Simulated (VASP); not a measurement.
# BiPO4 (BiPO4 (P2_1/m)) in VASP: single point with PBEsol

Aim: the single point of BiPO4 (BiPO4 (P2_1/m)) with PBEsol.

All numbers are computed with VASP 6.6.1; they aren't measurements. Logs are shortened: lines on timing, memory, paths and dates and some standing lists are left out, and cuts for length are marked.

## 1. The cell of the first run

The typed cell holds 24 atoms: a = 8.611 Å, b = 6.355 Å, c = 8.610 Å, α = 68.35°, β = 47.94°, γ = 68.34°.

## 2. Single point, PBEsol

File INCAR:

```
ALGO = Normal
EDIFF = 1E-7
ENCUT = 520
GGA = PS
ISIF = 2
ISMEAR = 0
LASPH = True
LCHARG = True
LELF = True
LREAL = Auto
LVHAR = True
LWAVE = False
NBANDS = 106
NELM = 80
PREC = Accurate
SIGMA = 0.01
```

File KPOINTS:

```
Automatic mesh
0
Gamma
  2 2 2
  0.5 0.5 0.5
```

File POSCAR:

```
BiPO4
1.0
   -0.4294805975      7.1978263499      4.7064667100
    4.2955025500      0.0000000015      4.6829529700
    4.7249831425      7.1978263516     -0.0235137400
Bi P O
4 4 16
Direct
    0.3748660025      0.7605714286      0.3751385888
    0.8748660025      0.2605714286      0.8751385888
    0.1251339975      0.7394285714      0.1248614112
    0.6251339975      0.2394285714      0.6248614112
    0.3747262004      0.2814649656      0.3752644617
    0.8747262004      0.7814649656      0.8752644617
    0.1252737996      0.2185350344      0.1247355383
    0.6252737996      0.7185350344      0.6247355383
    0.2907682259      0.5204237333      0.2910637682
    0.7907682259      0.0204237333      0.7910637682
    0.3021226922      0.3636449910      0.9478879796
    0.8021226922      0.8636449910      0.4478879796
    0.0410714739      0.1477456273      0.0407767353
    0.5410714739      0.6477456273      0.5407767353
    0.2092317741      0.9795762667      0.2089362318
    0.7092317741      0.4795762667      0.7089362318
    0.4589285261      0.3522543727      0.4592232647
    0.9589285261      0.8522543727      0.9592232647
    0.1978773078      0.1363550090      0.5521120204
    0.6978773078      0.6363550090      0.0521120204
    0.0512995398      0.6359132473      0.6986890477
    0.5512995398      0.1359132473      0.1986890477
    0.4487004602      0.8640867527      0.8013109523
    0.9487004602      0.3640867527      0.3013109523
```

Potentials or basis: VASP PAW PBE potentials, release 64 (Bi_d, P, O).

Command:

```sh
$ cat potpaw_PBE.64/Bi_d/POTCAR potpaw_PBE.64/P/POTCAR potpaw_PBE.64/O/POTCAR > POTCAR
$ mpirun -np 1 vasp_std > vasp.out
```

OUTCAR:

```text
EDIFF = 1E-7
   ENCUT = 520
   GGA = PS
   ISIF = 2
   ISMEAR = 0
   LASPH = True
   LREAL = Auto
   NELM = 80
   PREC = Accurate

 ion  position               nearest neighbor table
   1  0.375  0.761  0.375-  17 2.39   9 2.39  20 2.39  21 2.40  15 2.41  14 2.41  22 2.69  19 2.69
                             5 3.04   5 3.31
   2  0.875  0.261  0.875-  18 2.39  10 2.39  19 2.39  22 2.40  16 2.41  13 2.41  21 2.69  20 2.69
                             6 3.04   6 3.31
   3  0.125  0.739  0.125-  13 2.39  15 2.39  12 2.39  23 2.40   9 2.41  18 2.41  24 2.69  11 2.69
                             7 3.04   7 3.31
   4  0.625  0.239  0.625-  14 2.39  16 2.39  11 2.39  24 2.40  10 2.41  17 2.41  23 2.69  12 2.69
                             8 3.04   8 3.31
   5  0.375  0.281  0.375-  22 1.54  19 1.54  17 1.56   9 1.56   1 3.04   1 3.31
   6  0.875  0.781  0.875-  21 1.54  20 1.54  18 1.56  10 1.56   2 3.04   2 3.31
   7  0.125  0.219  0.125-  24 1.54  11 1.54  13 1.56  15 1.56   3 3.04   3 3.31
   8  0.625  0.719  0.625-  23 1.54  12 1.54  14 1.56  16 1.56   4 3.04   4 3.31
   9  0.291  0.520  0.291-   5 1.56   1 2.39   3 2.41
  10  0.791  0.020  0.791-   6 1.56   2 2.39   4 2.41
  11  0.302  0.364  0.948-   7 1.54   4 2.39   3 2.69
  12  0.802  0.864  0.448-   8 1.54   3 2.39   4 2.69
  13  0.041  0.148  0.041-   7 1.56   3 2.39   2 2.41
  14  0.541  0.648  0.541-   8 1.56   4 2.39   1 2.41
[... 8 lines left out ...]
  23  0.449  0.864  0.801-   8 1.54   3 2.40   4 2.69
  24  0.949  0.364  0.301-   7 1.54   4 2.40   3 2.69

  LATTYP: Found a base centered monoclinic cell.
 ALAT       =     9.4500833047
 B/A-ratio  =     1.5233360634
 C/A-ratio  =     0.6724422594
 COS(beta)  =    -0.6722879951

  Lattice vectors:

 A1 = (  -4.7249831475,   7.1978263484,   0.0235137400)
 A2 = (  -4.7249831425,  -7.1978263516,   0.0235137400)
 A3 = (   4.2955025500,   0.0000000015,   4.6829529700)

Analysis of symmetry for initial positions (statically):
=====================================================================
 Subroutine PRICEL returns following result:

  LATTYP: Found a simple monoclinic cell.
 ALAT       =     4.7250416524
 B/A-ratio  =     1.5233360634
 C/A-ratio  =     1.0002074462
 COS(beta)  =    -0.0958304035

  Lattice vectors:

 A1 = (  -4.7249831450,  -0.0000000016,   0.0235137400)
 A2 = (  -0.0000000025,   7.1978263500,   0.0000000000)
 A3 = (   0.4294805950,   0.0000000001,  -4.7064667100)

   2 primitive cells build up your supercell.

 Routine SETGRP: Setting up the symmetry group for a
 base centered monoclinic supercell.

 Subroutine GETGRP returns: Found  2 space group operations
 (whereof  2 operations were pure point group operations)
 out of a pool of  4 trial point group operations.

The static configuration has the point symmetry S_2 .

Analysis of symmetry for dynamics (positions and initial velocities):
=====================================================================
 Subroutine PRICEL returns following result:

  LATTYP: Found a simple monoclinic cell.
 ALAT       =     4.7250416524
 B/A-ratio  =     1.5233360634
 C/A-ratio  =     1.0002074462
 COS(beta)  =    -0.0958304035

  Lattice vectors:

 A1 = (  -4.7249831450,  -0.0000000016,   0.0235137400)
 A2 = (  -0.0000000025,   7.1978263500,   0.0000000000)
 A3 = (   0.4294805950,   0.0000000001,  -4.7064667100)

   2 primitive cells build up your supercell.

 Routine SETGRP: Setting up the symmetry group for a
 base centered monoclinic supercell.

 Subroutine GETGRP returns: Found  2 space group operations
 (whereof  2 operations were pure point group operations)
 out of a pool of  4 trial point group operations.

The dynamic configuration has the point symmetry S_2 .

 Subroutine INISYM returns: Found  2 space group operations
 (whereof  2 operations are pure point group operations),
 and found     2 'primitive' translations

----------------------------------------------------------------------------------------

                                     Primitive cell

  volume of cell :     159.9924
[... 26 lines left out ...]
                 2           3
                 3           5
                 4           8
                 5           9
                 6          12
                 7          14
                 8          15
                 9          17
                10          19
                11          22
                12          23

----------------------------------------------------------------------------------------

 KPOINTS: Automatic mesh

Automatic generation of k-mesh.
 Grid dimensions read from file:
 generate k-points for:    2    2    2

 Generating k-lattice:

  Cartesian coordinates                     Fractional coordinates (reciprocal lattice)
    -0.052669818  0.034732708  0.048312110     0.500000000  0.000000000  0.000000000
     0.053198742 -0.034732708  0.057972965     0.000000000  0.500000000 -0.000000000
     0.052669818  0.034732708 -0.048312110     0.000000000  0.000000000  0.500000000

  Length of vectors
     0.079464021  0.086007743  0.079464021

  Shift w.r.t. Gamma in fractional coordinates (k-lattice)
     0.500000000  0.500000000  0.500000000

 Subroutine IBZKPT returns following result:
 ===========================================

 Found      8 irreducible k-points:

 Following reciprocal coordinates:
            Coordinates               Weight
  0.250000  0.250000  0.250000      2.000000
  0.000000 -0.250000  0.000000      2.000000
 -0.250000  0.250000  0.250000      2.000000
 -0.000000 -0.250000  0.500000      2.000000
  0.250000 -0.250000  0.250000      2.000000
  0.500000  0.250000  0.500000      2.000000
 -0.250000 -0.250000  0.250000      2.000000
  0.500000  0.250000 -0.000000      2.000000
   k-points           NKPTS =      8   k-points in BZ     NKDIM =      8   number of bands    NBANDS=    106
   number of dos      NEDOS =    301   number of ions     NIONS =     24
   total plane-waves  NPLWV = 196608
   dimension x,y,z NGX =    64 NGY =   48 NGZ =   64
   dimension x,y,z NGXF=   128 NGYF=   96 NGZF=  128
   ions per type =               4   4  16
   NGX,Y,Z   is equivalent  to a cutoff of  12.36, 12.56, 12.36 a.u.
   NGXF,Y,Z  is equivalent  to a cutoff of  24.71, 25.11, 24.71 a.u.
 SYSTEM =  unknown system
   PREC   = accura    normal or accurate (medium, high low for compatibility)
   ISTART =      0    job   : 0-new  1-cont  2-samecut
   ICHARG =      2    charge: 1-file 2-atom 10-const
   ISPIN  =      1    spin polarized calculation?
   LNONCOLLINEAR =      F non collinear calculations
   LSORBIT =      F    spin-orbit coupling
   LASPH  =      T    aspherical Exc in radial PAW
   ENCUT  =  520.0 eV  38.22 Ry    6.18 a.u.  16.01 11.82 16.01*2*pi/ulx,y,z
   NELM   =     80;   NELMIN=  2; NELMDL= -5     # of ELM steps
   EDIFF  = 0.1E-06   stopping-criterion for ELM
   LREAL  =      T    real-space projection
   EDIFFG = 0.1E-05   stopping-criterion for IOM
   NSW    =      0    number of steps for IOM
   IBRION =     -1    ionic relax: 0-MD 1-quasi-New 2-CG
   NFREE  =      0    steps in history (QN), initial steepest desc. (CG)
   ISIF   =      2    stress and relaxation
   ISYM   =      2    0-nonsym 1-usesym 2-fastsym
   POTIM  = 0.5000    time-step for ionic-motion
   TEBEG  =    0.0;   TEEND  =   0.0 temperature during run
   PSTRESS=    0.0 pullay stress
   NELECT =     176.0000    total number of electrons
   NUPDOWN=      -1.0000    fix difference up-down
   EMIN   =  10.00;   EMAX   =-10.00  energy-range for DOS
   EFERMI =   0.00;   METHOD = LEGACY
   ISMEAR =     0;   SIGMA  =   0.01  broadening in eV -4-tet -1-fermi 0-gaus
   EFERMI_NEDOS =   21; number of points for ismear=-14 and -15
   IALGO  =     38    algorithm
   IMIX   =      4    mixing-type and parameters
     AMIX     =   0.40;   BMIX     =  1.00
     AMIX_MAG =   1.60;   BMIX_MAG =  1.00
  volume/ion in A,a.u.               =      13.33        89.97
  Fermi-wavevector in a.u.,A,eV,Ry     =   1.341331  2.534748 24.479176  1.799169
  Thomas-Fermi vector in A             =   2.469573
   LORBIT       =      0    0 simple, 1 ext, 2 COOP (PROOUT), +10 PAW based schemes
   GGA     = PS    functional components
   LHFCALC =     F    Hartree Fock is set to
   AEXX    =    0.0000 exact exchange contribution
   IVDW    =     0    specifies the selected vdW correction
   LEPSILON=     F    determine dielectric tensor
   LRPA    =     F    only Hartree local field effects (RPA)
 non-spin polarized calculation
 Gauss-broadening in eV      SIGMA  =   0.01
  energy-cutoff  :      520.00
  volume of cell :      319.98
 maximum number of plane-waves:      8619
   NGX = 31   NGY = 23   NGZ = 31

 number of electron     175.9999993 magnetization

 Free energy of the ion-electron system (eV)
  ---------------------------------------------------
  ext. energy  EPLUGINS =         0.00000000
  ---------------------------------------------------
  free energy    TOTEN  =      -171.49880577 eV

  energy without entropy =     -171.49880577  energy(sigma->0) =     -171.49880577

 E-fermi :   3.6961     XC(G=0): -10.4034

 val. band max:        3.6148061830   @ k =  -0.0000  -0.2500   0.5000
 cond. band min:       7.9871366685   @ k =   0.5000   0.2500  -0.0000
 fundamental gap:      4.3723304855
 Fermi energy:         3.6961108752

 k-point     1 :       0.2500    0.2500    0.2500
  band No.  band energies     occupation
      1     -18.1227      2.00000
      2     -18.1224      2.00000
      3     -18.1144      2.00000
      4     -18.0588      2.00000
      5     -18.0320      2.00000
      6     -18.0288      2.00000
[... 813 lines left out ...]
     99       9.9915      0.00000
    100      10.2107      0.00000
 [bands above 100 left out]

------------------------ aborting loop because EDIFF is reached ----------------------------------------

  FORCE on cell =-STRESS in cart. coord.  units (eV):
  Direction    XX          YY          ZZ          XY          YZ          ZX
  --------------------------------------------------------------------------------------
  -------------------------------------------------------------------------------------
  Total       -0.2530083     -0.3541565     -0.3040800     -0.0125799     -0.0215584     -0.1994679
  in kB       -1.2668234     -1.7732767     -1.5225412     -0.0629880     -0.1079440     -0.9987440
  external PRESSURE =      -1.5208804 kB  Pullay stress =       0.0000000 kB

 VOLUME and BASIS-vectors are now :
 -----------------------------------------------------------------------------
  energy-cutoff  :      520.00
  volume of cell :      319.98
      direct lattice vectors                 reciprocal lattice vectors
    -0.429480598  7.197826350  4.706466710    -0.105339636  0.069465416  0.096624219
     4.295502550  0.000000001  4.682952970     0.106397485 -0.069465416  0.115945929
     4.724983143  7.197826352 -0.023513740     0.105339636  0.069465416 -0.096624219

 POSITION                                       TOTAL-FORCE (eV/Angst)
 -----------------------------------------------------------------------------------
      4.87856      5.39840      5.31719         0.015454      0.000043      0.020930
      4.87856     12.59623      5.31719         0.015454      0.000043      0.020930
      3.71244      1.79942      4.04871        -0.015454     -0.000043     -0.020930
      3.71244      8.99725      4.04871        -0.015454     -0.000043     -0.020930
      2.82121      5.39830      3.07290         0.011463     -0.001445      0.011146
      7.11672     12.59613      7.75585         0.011463     -0.001445      0.011146
[... 16 lines left out ...]
      7.30516      8.99737      6.13943         0.023226     -0.000005      0.001911
      2.58018      8.99737      6.16294         0.023226     -0.000005      0.001911
 -----------------------------------------------------------------------------------
    total drift:                                0.000000      0.000000     -0.000000

  FREE ENERGIE OF THE ION-ELECTRON SYSTEM (eV)
  ---------------------------------------------------
  free  energy   TOTEN  =      -171.4988057680 eV

  energy  without entropy=     -171.4988057680  energy(sigma->0) =     -171.49880577
```

Wall time 15 min (1 thread of AMD EPYC 7R43 (Zen 3), shared host); peak memory 0.5 GiB.

What came out:

* Free energy: -171.4988 eV
* Pressure: -0.2 GPa
* Largest force: 0.026 eV/Å
* Band gap on the k mesh: 4.37 eV

Forces in eV/Å, atoms in the order of the input:
```
Bi   0.015  0.000  0.021
Bi   0.015  0.000  0.021
Bi  -0.015  0.000 -0.021
Bi  -0.015  0.000 -0.021
P    0.011 -0.001  0.011
P    0.011 -0.001  0.011
P   -0.011  0.001 -0.011
P   -0.011  0.001 -0.011
O   -0.007 -0.023 -0.008
O   -0.007 -0.023 -0.008
O   -0.001  0.000  0.022
O   -0.001  0.000  0.022
O    0.006 -0.025  0.006
O    0.006 -0.025  0.006
O    0.007  0.023  0.008
O    0.007  0.023  0.008
O   -0.006  0.025 -0.006
O   -0.006  0.025 -0.006
O    0.001  0.000 -0.022
O    0.001  0.000 -0.022
O   -0.023  0.000 -0.002
O   -0.023  0.000 -0.002
O    0.023  0.000  0.002
O    0.023  0.000  0.002
```

Caveat: the PAW data sets were made with another functional, which shifts forces and pressure a little; spin-orbit coupling is left out, which moves the levels of the heavy elements. A k mesh can miss the band edges.
